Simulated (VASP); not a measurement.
# Electronic screening in TiO2 (Rutile), part 2 of 4

Aim: the electronic dielectric tensor of TiO2 (Rutile) by several methods and functionals. The cell is of the rutile type, one of the forms listed for this formula. The start is a cell from a database of measured crystal structures.

VASP 6.6.1, plane waves and PAW; the level of theory is named at each step.

Still holding for the runs below: This run has no spin polarisation, although Ti can carry a moment.

So far. Step 2 (Ground state): The cell has a gap of 1.78 eV on this mesh and a pressure of -6.7 GPa, which holds the misfit of the given cell and coordinates with this functional, and any error of cutoff, mesh and data sets.

**3. DFPT at LDA**

Level of this step: LDA, no spin polarisation; plane waves and PAW (Ti_sv, O) (VASP).

Perturbation theory (LEPSILON) gives the dielectric tensor with local fields, and the Born charges.

INCAR

```
SYSTEM = TiO2
PREC = Accurate
ENCUT = 520
EDIFF = 1E-08
NELM = 100
ISMEAR = 0
SIGMA = 0.01
LREAL = .FALSE.
ALGO = Normal
GGA = CA
NBANDS = 30
LASPH = .TRUE.
LWAVE = .FALSE.
LCHARG = .FALSE.
KPAR = 4
LEPSILON = .TRUE.
```

POSCAR

```
TiO2
1.0
    4.5922000000      0.0000000000      0.0000000000
    0.0000000000      4.5922000000      0.0000000000
    0.0000000000      0.0000000000      2.9574000000
Ti O
2 4
Direct
    0.5000000000      0.5000000000      0.5000000000
    0.0000000000      0.0000000000      0.0000000000
    0.8049600000      0.1950400000      0.5000000000
    0.6950400000      0.6950400000      0.0000000000
    0.1950400000      0.8049600000      0.5000000000
    0.3049600000      0.3049600000      0.0000000000
```

KPOINTS

```
Automatic mesh
0
Gamma
12 12 18
0 0 0
```

PAW data sets: Ti_sv and O (PBE family, release 64).

On the command line:

```
$ mpirun -np 4 vasp_std
```

Output:

```text
[banner, memory and clock lines left out]
running    4 mpi-ranks, on    1 nodes
 distrk:  each k-point on    1 cores,    4 groups
 distr:  one band on    1 cores,    1 groups

 POSCAR found type information on POSCAR TiO
 POSCAR found :  2 types and       6 ions
 [... a notice as in an earlier step ...]

 LDA part: xc-table for (Slater(with rela. corr.)+CA(PZ))
 , standard interpolation
 POSCAR, INCAR and KPOINTS ok, starting setup
 FFT: planning ... GRIDC
 FFT: planning ... GRID_SOFT
 FFT: planning ... GRID
 WAVECAR not read
 entering main loop
       N       E                     dE             d eps       ncg     rms          rms(c)
DAV:   1     0.658776482745E+03    0.65878E+03   -0.24677E+04 16800   0.189E+03
DAV:   2     0.345646671423E+02   -0.62421E+03   -0.59303E+03 18102   0.551E+02
DAV:   3    -0.706638410064E+02   -0.10523E+03   -0.10261E+03 25164   0.204E+02
DAV:   4    -0.754007005420E+02   -0.47369E+01   -0.47305E+01 23054   0.438E+01
DAV:   5    -0.755852847669E+02   -0.18458E+00   -0.18455E+00 22778   0.731E+00    0.316E+01
DAV:   6    -0.596670257358E+02    0.15918E+02   -0.98013E+01 20692   0.969E+01    0.120E+01
DAV:   7    -0.592197155061E+02    0.44731E+00   -0.15553E+01 20210   0.329E+01    0.855E+00
DAV:   8    -0.591243004948E+02    0.95415E-01   -0.41629E+00 20044   0.204E+01    0.456E+00
DAV:   9    -0.588987088185E+02    0.22559E+00   -0.14305E+00 20044   0.115E+01    0.115E+00
DAV:  10    -0.589075255291E+02   -0.88167E-02   -0.11564E-01 20814   0.264E+00    0.494E-01
DAV:  11    -0.589036936691E+02    0.38319E-02   -0.15864E-02 20190   0.864E-01    0.836E-02
DAV:  12    -0.589038871336E+02   -0.19346E-03   -0.14309E-03 19326   0.406E-01    0.164E-01
DAV:  13    -0.589036444781E+02    0.24266E-03   -0.87086E-04 20936   0.286E-01    0.283E-02
DAV:  14    -0.589036440794E+02    0.39863E-06   -0.39008E-05 20070   0.498E-02    0.109E-02
DAV:  15    -0.589036444394E+02   -0.35996E-06   -0.43944E-06 24142   0.130E-02    0.350E-03
DAV:  16    -0.589036443670E+02    0.72362E-07   -0.63232E-07 21090   0.467E-03    0.208E-03
DAV:  17    -0.589036443415E+02    0.25555E-07   -0.18870E-07 21454   0.462E-03    0.528E-04
DAV:  18    -0.589036443370E+02    0.44265E-08   -0.20977E-08 12260   0.105E-03
   1 F= -.58903644E+02 E0= -.58903644E+02  d E =-.218471E-27
 Linear response reoptimize wavefunctions to high precision
DAV:   1    -0.589036443372E+02   -0.15007E-09   -0.18142E-09  9226   0.370E-04
DAV:   2    -0.589036443372E+02   -0.51841E-10   -0.46557E-10  8742   0.169E-04
 Linear response G [H, r] |phi>, progress :
  Direction:   1
       N       E                     dE             d eps       ncg     rms
RMM:   1    -0.228105913506E+03   -0.22811E+03   -0.40465E+03 18881   0.106E+03
RMM:   2    -0.179873911696E+03    0.48232E+02   -0.20172E+02 30525   0.918E+01
RMM:   3    -0.186862974013E+03   -0.69891E+01   -0.48406E+01 40598   0.305E+01
RMM:   4    -0.187978418152E+03   -0.11154E+01   -0.10827E+01 44214   0.137E+01
RMM:   5    -0.188257824381E+03   -0.27941E+00   -0.24835E+00 44816   0.658E+00
RMM:   6    -0.188363618393E+03   -0.10579E+00   -0.82548E-01 44664   0.346E+00
RMM:   7    -0.188390707166E+03   -0.27089E-01   -0.26626E-01 44775   0.186E+00
RMM:   8    -0.188401191043E+03   -0.10484E-01   -0.12329E-01 45194   0.113E+00
RMM:   9    -0.188404593882E+03   -0.34028E-02   -0.49129E-02 45198   0.688E-01
RMM:  10    -0.188406097510E+03   -0.15036E-02   -0.25418E-02 45405   0.453E-01
RMM:  11    -0.188407025101E+03   -0.92759E-03   -0.15924E-02 45217   0.303E-01
RMM:  12    -0.188407568190E+03   -0.54309E-03   -0.74494E-03 45076   0.212E-01
RMM:  13    -0.188407876516E+03   -0.30833E-03   -0.58067E-03 44640   0.150E-01
RMM:  14    -0.188408055547E+03   -0.17903E-03   -0.36152E-03 43913   0.109E-01
RMM:  15    -0.188408169717E+03   -0.11417E-03   -0.17477E-03 43222   0.803E-02
RMM:  16    -0.188408237814E+03   -0.68096E-04   -0.23819E-03 42875   0.602E-02
RMM:  17    -0.188408282518E+03   -0.44704E-04   -0.53467E-04 42662   0.454E-02
RMM:  18    -0.188408309871E+03   -0.27353E-04   -0.14244E-03 42254   0.349E-02
RMM:  19    -0.188408329295E+03   -0.19424E-04   -0.39530E-04 41833   0.269E-02
RMM:  20    -0.188408342224E+03   -0.12929E-04   -0.69850E-04 41095   0.211E-02
RMM:  21    -0.188408351657E+03   -0.94326E-05   -0.24007E-04 40272   0.166E-02
RMM:  22    -0.188408357985E+03   -0.63282E-05   -0.51671E-04 39367   0.132E-02
RMM:  23    -0.188408362324E+03   -0.43385E-05   -0.94212E-05 38536   0.107E-02
RMM:  24    -0.188408365903E+03   -0.35794E-05   -0.25456E-04 37833   0.870E-03
RMM:  25    -0.188408368325E+03   -0.24221E-05   -0.95049E-05 37211   0.714E-03
RMM:  26    -0.188408370281E+03   -0.19563E-05   -0.14616E-04 36555   0.596E-03
RMM:  27    -0.188408371587E+03   -0.13059E-05   -0.77587E-05 36061   0.503E-03
RMM:  28    -0.188408372668E+03   -0.10813E-05   -0.99170E-05 35700   0.430E-03
RMM:  29    -0.188408373448E+03   -0.77935E-06   -0.34493E-05 35514   0.371E-03
RMM:  30    -0.188408374049E+03   -0.60146E-06   -0.54376E-05 35236   0.325E-03
RMM:  31    -0.188408374563E+03   -0.51399E-06   -0.30560E-05 34914   0.288E-03
RMM:  32    -0.188408374928E+03   -0.36513E-06   -0.30519E-05 34610   0.258E-03
RMM:  33    -0.188408375187E+03   -0.25842E-06   -0.18227E-05 34289   0.234E-03
RMM:  34    -0.188408375471E+03   -0.28412E-06   -0.13473E-05 33923   0.214E-03
RMM:  35    -0.188408375619E+03   -0.14796E-06   -0.10254E-05 33637   0.198E-03
RMM:  36    -0.188408375803E+03   -0.18445E-06   -0.11431E-05 33304   0.185E-03
RMM:  37    -0.188408375905E+03   -0.10203E-06   -0.49362E-06 32970   0.174E-03
RMM:  38    -0.188408376001E+03   -0.96095E-07   -0.79295E-06 32615   0.165E-03
RMM:  39    -0.188408376088E+03   -0.86098E-07   -0.38846E-06 32418   0.158E-03
RMM:  40    -0.188408376148E+03   -0.60319E-07   -0.56887E-06 32010   0.151E-03
RMM:  41    -0.188408376212E+03   -0.64378E-07   -0.33132E-06 31846   0.146E-03
RMM:  42    -0.188408376227E+03   -0.14693E-07   -0.16218E-07 31768   0.142E-03
RMM:  43    -0.188408376263E+03   -0.36361E-07   -0.24317E-06 31499   0.138E-03
 Linear response G [H, r] |phi>, progress :
  Direction:   2
       N       E                     dE             d eps       ncg     rms
RMM:   1    -0.231320032908E+03   -0.23132E+03   -0.40080E+03 18862   0.106E+03
 LRF_COMMUTATOR internal error: the vector H(1)-e(1) S(1) |phi(0)> is not orthog
 onal to |phi(0)> (-1.036885752134856E-004,5.273559366969494E-016)
 LRF_COMMUTATOR internal error: the vector H(1)-e(1) S(1) |phi(0)> is not orthog
 onal to |phi(0)> (1.036885752076049E-004,-1.831867990631508E-015)
 LRF_COMMUTATOR internal error: the vector H(1)-e(1) S(1) |phi(0)> is not orthog
[...]
RMM:   2    -0.141988315778E+01   -0.14675E+00   -0.17133E-01 31119   0.257E+00
RMM:   3    -0.143541079794E+01   -0.15528E-01   -0.76042E-02 36692   0.868E-01
RMM:   4    -0.143630720514E+01   -0.89641E-03   -0.11577E-02 39452   0.358E-01
RMM:   5    -0.143677878487E+01   -0.47158E-03   -0.30398E-03 40190   0.159E-01
RMM:   6    -0.143685887345E+01   -0.80089E-04   -0.64259E-04 40367   0.725E-02
RMM:   7    -0.143688032387E+01   -0.21450E-04   -0.20434E-04 40185   0.362E-02
RMM:   8    -0.143688584150E+01   -0.55176E-05   -0.60265E-05 39476   0.179E-02
RMM:   9    -0.143688761042E+01   -0.17689E-05   -0.33876E-05 38443   0.959E-03
RMM:  10    -0.143688820507E+01   -0.59465E-06   -0.27177E-05 38023   0.526E-03
RMM:  11    -0.143688845160E+01   -0.24652E-06   -0.18042E-05 37323   0.308E-03
RMM:  12    -0.143688854144E+01   -0.89842E-07   -0.92217E-06 36143   0.178E-03
RMM:  13    -0.143688857856E+01   -0.37120E-07   -0.62564E-06 34578   0.107E-03
RMM:  14    -0.143688859535E+01   -0.16788E-07   -0.30193E-06 32415   0.614E-04
RMM:  15    -0.143688860185E+01   -0.65088E-08   -0.23060E-06 29704   0.360E-04
RMM:  16    -0.143688860488E+01   -0.30275E-08   -0.10980E-06 26581   0.224E-04
RMM:  17    -0.143688860562E+01   -0.73554E-09   -0.76639E-07 24063   0.159E-04
RMM:  18    -0.143688860619E+01   -0.57253E-09   -0.23776E-07 22046   0.122E-04
RMM:  19    -0.143688860597E+01    0.22353E-09   -0.15688E-07 20426   0.103E-04
RMM:  20    -0.143688860604E+01   -0.70918E-10    0.66127E-08 19192   0.941E-05
 change of polarisation eV/A/(eV/A) component  3 :    -0.505    -0.091     2.874
 dielectric tensor                  component  3 :    -1.466    -0.264     9.338
 Linear response to external field, progress :
  Direction:   1
       N       E                     dE             d eps       ncg     rms          rms(c)
RMM:   1    -0.106073020756E+01   -0.10607E+01   -0.40659E+00 47500   0.127E+01
RMM:   2    -0.116957442979E+01   -0.10884E+00   -0.15759E-01 57430   0.255E+00    0.150E+00
RMM:   3    -0.114534333595E+01    0.24231E-01   -0.21473E-01 60085   0.253E+00    0.906E-01
RMM:   4    -0.114648719543E+01   -0.11439E-02   -0.44385E-02 62209   0.128E+00    0.470E-01
RMM:   5    -0.116303533287E+01   -0.16548E-01   -0.18553E-02 63450   0.843E-01    0.130E-01
RMM:   6    -0.116705595141E+01   -0.40206E-02   -0.78096E-03 67081   0.445E-01    0.697E-02
RMM:   7    -0.116825739402E+01   -0.12014E-02   -0.22954E-03 66596   0.235E-01    0.224E-02
RMM:   8    -0.116858470628E+01   -0.32731E-03   -0.80886E-04 69193   0.124E-01    0.148E-02
RMM:   9    -0.116868214011E+01   -0.97434E-04   -0.23177E-04 71359   0.663E-02    0.467E-03
RMM:  10    -0.116875410900E+01   -0.71969E-04   -0.13733E-04 73982   0.337E-02    0.414E-03
RMM:  11    -0.116883366998E+01   -0.79561E-04   -0.34050E-05 66868   0.183E-02    0.306E-03
RMM:  12    -0.116877051183E+01    0.63158E-04   -0.34219E-05 69966   0.122E-02    0.132E-03
RMM:  13    -0.116877536969E+01   -0.48579E-05   -0.71977E-06 75257   0.621E-03    0.112E-03
RMM:  14    -0.116878649237E+01   -0.11123E-04   -0.15167E-05 70130   0.356E-03    0.179E-04
RMM:  15    -0.116878317071E+01    0.33217E-05   -0.56074E-06 77068   0.195E-03    0.328E-04
RMM:  16    -0.116878611875E+01   -0.29480E-05   -0.51742E-06 68732   0.113E-03    0.107E-04
RMM:  17    -0.116878827401E+01   -0.21553E-05   -0.41901E-06 73564   0.697E-04    0.523E-05
RMM:  18    -0.116878740497E+01    0.86905E-06   -0.22840E-06 71899   0.410E-04    0.353E-05
RMM:  19    -0.116878762804E+01   -0.22307E-06   -0.10695E-06 68918   0.247E-04    0.200E-05
RMM:  20    -0.116878791580E+01   -0.28776E-06   -0.11939E-06 58298   0.161E-04    0.111E-05
RMM:  21    -0.116878780507E+01    0.11073E-06   -0.52531E-07 47402   0.119E-04    0.918E-06
 change of polarisation eV/A/(eV/A) component  1 :     2.268    -0.066    -0.258
 dielectric tensor                  component  1 :     7.579    -0.190    -0.749
 Linear response to external field, progress :
  Direction:   2
       N       E                     dE             d eps       ncg     rms          rms(c)
RMM:   1    -0.106073013645E+01   -0.10607E+01   -0.40659E+00 47500   0.127E+01
RMM:   2    -0.116957411889E+01   -0.10884E+00   -0.15759E-01 57428   0.255E+00    0.150E+00
RMM:   3    -0.114534997044E+01    0.24224E-01   -0.21480E-01 60089   0.253E+00    0.906E-01
RMM:   4    -0.114648650817E+01   -0.11365E-02   -0.44380E-02 62209   0.128E+00    0.470E-01
RMM:   5    -0.116303557160E+01   -0.16549E-01   -0.18558E-02 63450   0.843E-01    0.130E-01
RMM:   6    -0.116705577456E+01   -0.40202E-02   -0.78082E-03 67078   0.445E-01    0.697E-02
RMM:   7    -0.116825960031E+01   -0.12038E-02   -0.23158E-03 66594   0.235E-01    0.224E-02
RMM:   8    -0.116858301591E+01   -0.32342E-03   -0.76960E-04 69050   0.124E-01    0.151E-02
RMM:   9    -0.116868494084E+01   -0.10192E-03   -0.25989E-04 70978   0.672E-02    0.465E-03
RMM:  10    -0.116876184037E+01   -0.76900E-04   -0.85178E-05 73288   0.344E-02    0.378E-03
RMM:  11    -0.116883410874E+01   -0.72268E-04   -0.59157E-05 66322   0.189E-02    0.334E-03
RMM:  12    -0.116876962024E+01    0.64488E-04   -0.22641E-05 71483   0.125E-02    0.123E-03
RMM:  13    -0.116877514901E+01   -0.55288E-05   -0.13019E-05 76159   0.638E-03    0.124E-03
RMM:  14    -0.116878583601E+01   -0.10687E-04   -0.89605E-06 70723   0.364E-03    0.344E-04
RMM:  15    -0.116878313698E+01    0.26990E-05   -0.64770E-06 75897   0.202E-03    0.352E-04
RMM:  16    -0.116878537037E+01   -0.22334E-05   -0.53002E-06 72348   0.115E-03    0.173E-04
RMM:  17    -0.116878802528E+01   -0.26549E-05   -0.29601E-06 70533   0.727E-04    0.439E-05
RMM:  18    -0.116878733760E+01    0.68768E-06   -0.17088E-06 75210   0.426E-04    0.405E-05
RMM:  19    -0.116878752042E+01   -0.18282E-06   -0.25508E-07 66947   0.253E-04    0.263E-05
RMM:  20    -0.116878817534E+01   -0.65492E-06   -0.42567E-07 62640   0.176E-04    0.322E-05
RMM:  21    -0.116878790573E+01    0.26961E-06   -0.11438E-07 53143   0.128E-04    0.825E-06
 change of polarisation eV/A/(eV/A) component  2 :    -0.066     2.268    -0.302
 dielectric tensor                  component  2 :    -0.193     7.579    -0.876
 Linear response to external field, progress :
  Direction:   3
       N       E                     dE             d eps       ncg     rms          rms(c)
RMM:   1    -0.127312890057E+01   -0.12731E+01   -0.49565E+00 28224   0.134E+01
RMM:   2    -0.141989025453E+01   -0.14676E+00   -0.17140E-01 31104   0.257E+00    0.145E+00
RMM:   3    -0.141132378052E+01    0.85665E-02   -0.79376E-02 33509   0.165E+00    0.800E-01
RMM:   4    -0.143108655769E+01   -0.19763E-01   -0.37256E-02 33827   0.129E+00    0.154E-01
RMM:   5    -0.143963716517E+01   -0.85506E-02   -0.15673E-02 38094   0.544E-01    0.545E-02
RMM:   6    -0.144075717522E+01   -0.11200E-02   -0.28021E-03 37859   0.231E-01    0.413E-02
RMM:   7    -0.144136319401E+01   -0.60602E-03   -0.59039E-04 36589   0.111E-01    0.169E-02
RMM:   8    -0.144161325407E+01   -0.25006E-03   -0.17160E-04 38791   0.526E-02    0.386E-03
RMM:   9    -0.144164142151E+01   -0.28167E-04   -0.54229E-05 37931   0.271E-02    0.504E-03
RMM:  10    -0.144167033836E+01   -0.28917E-04   -0.57195E-06 38297   0.142E-02    0.153E-03
RMM:  11    -0.144168178359E+01   -0.11445E-04   -0.53104E-06 39499   0.748E-03    0.482E-04
RMM:  12    -0.144167801701E+01    0.37666E-05   -0.78602E-07 40354   0.374E-03    0.472E-04
RMM:  13    -0.144168444311E+01   -0.64261E-05   -0.47726E-07 39204   0.219E-03    0.877E-05
RMM:  14    -0.144168473353E+01   -0.29042E-06   -0.93135E-08 41390   0.119E-03    0.652E-05
RMM:  15    -0.144168503445E+01   -0.30092E-06    0.85172E-07 38556   0.691E-04    0.259E-05
RMM:  16    -0.144168589960E+01   -0.86515E-06    0.34775E-07 37870   0.384E-04    0.175E-05
RMM:  17    -0.144168561046E+01    0.28914E-06    0.52846E-07 32610   0.228E-04    0.166E-05
RMM:  18    -0.144168603223E+01   -0.42177E-06    0.33527E-07 28953   0.151E-04    0.392E-06
 change of polarisation eV/A/(eV/A) component  3 :    -0.501    -0.090     2.797
 dielectric tensor                  component  3 :    -1.454    -0.260     9.114
 Born effective charges drift removed
```

Elapsed: 25 min, on 4 MPI ranks of Intel Xeon 6975P-C (Granite Rapids), shared host; peak memory 7.5 GiB; 80 min of CPU time.

Parts of OUTCAR (step 3):

```text
 Found    280 irreducible k-points:

   k-points           NKPTS =    280   k-points in BZ     NKDIM =    280   number of bands    NBANDS=     30

   NELECT =      48.0000    total number of electrons

  Total       -2.2779162     -2.2779162     -3.3232940     -0.0000000      0.0000000      0.0000000
  in kB      -58.5189687    -58.5189687    -85.3744037     -0.0000000      0.0000000      0.0000000
  external PRESSURE =     -67.4707804 kB  Pullay stress =       0.0000000 kB

 POSITION                                       TOTAL-FORCE (eV/Angst)
 -----------------------------------------------------------------------------------
      2.29610      2.29610      1.47870         0.000000      0.000000     -0.000000
      0.00000      0.00000      0.00000         0.000000      0.000000     -0.000000
      3.69654      0.89566      1.47870        -0.002859      0.002859     -0.000000
      3.19176      3.19176      0.00000         0.002859      0.002859     -0.000000
      0.89566      3.69654      1.47870         0.002859     -0.002859     -0.000000
      1.40044      1.40044      0.00000        -0.002859     -0.002859      0.000000
 -----------------------------------------------------------------------------------
    total drift:                                0.000000      0.000000     -0.000000

 MACROSCOPIC STATIC DIELECTRIC TENSOR (including local field effects in DFT)
 ------------------------------------------------------
           7.579137    -0.000000     0.000000
           0.000000     7.579137     0.000000
           0.000000     0.000000     9.114126
 ------------------------------------------------------

 PIEZOELECTRIC TENSOR (including local field effects)  for field in x, y, z        (C/m^2)
          XX          YY          ZZ          XY          YZ          ZX
  --------------------------------------------------------------------------------
  x     0.00000     0.00000     0.00000     0.00000     0.00000     0.00000
  y     0.00000     0.00000     0.00000     0.00000     0.00000     0.00000
  z     0.00000     0.00000     0.00000     0.00000     0.00000     0.00000

 BORN EFFECTIVE CHARGES (including local field effects) (in |e|, cummulative output)
 ---------------------------------------------------------------------------------
 ion    1
    1     6.29809    -1.01725     0.00000
    2    -1.01725     6.29809     0.00000
    3     0.00000     0.00000     7.75669
 ion    2
    1     6.29809     1.01725     0.00000
    2     1.01725     6.29809     0.00000
    3     0.00000     0.00000     7.75669
 ion    3
    1    -3.14905     1.79377     0.00000
    2     1.79377    -3.14905     0.00000
    3     0.00000     0.00000    -3.87834
 ion    4
    1    -3.14905    -1.79377     0.00000
    2    -1.79377    -3.14905     0.00000
    3     0.00000     0.00000    -3.87834
 ion    5
    1    -3.14905     1.79377     0.00000
    2     1.79377    -3.14905     0.00000
    3     0.00000     0.00000    -3.87834
 ion    6
    1    -3.14905    -1.79377     0.00000
    2    -1.79377    -3.14905     0.00000
    3     0.00000     0.00000    -3.87834

[... 7 parts as in an earlier step ...]

[... 2 further parts left out ...]
```

Energies printed during the response cycles are not total energies of the cell.

Numbers from this step:

```yaml
fermi_energy: 4.567 eV
pressure: -6.747 GPa
```

Electronic dielectric tensor with local fields:

```
7.58 0.00 0.00
0.00 7.58 0.00
0.00 0.00 9.11
```

Born effective charge (e), principal values of the symmetric part by kind of site:

| atom | atoms with these values | low | middle | high | mean |
| --- | --- | --- | --- | --- | --- |
| Ti1 | 2 | 5.28 | 7.32 | 7.76 | 6.78 |
| O3 | 4 | -4.94 | -3.88 | -1.36 | -3.39 |

In full for Ti1:

```
 6.30 -1.02  0.00
-1.02  6.30  0.00
 0.00  0.00  7.76
```

The mean electronic (clamped-ion) dielectric constant is 8.09.

(Continued in part 3 of 4.)

[Lines on the potential files, build, host, timing and source positions are cut from VASP's logs without a mark.]

[Logs are printed without paths, hosts, clocks, repeated set-up lines and the standing remarks that a program may print on its own settings, such as how far it seeks lower states.]

[Hosts, paths, dates, database ids (printed as entryN), source tags and the programs' standing remarks are cut or masked in the printed files.]
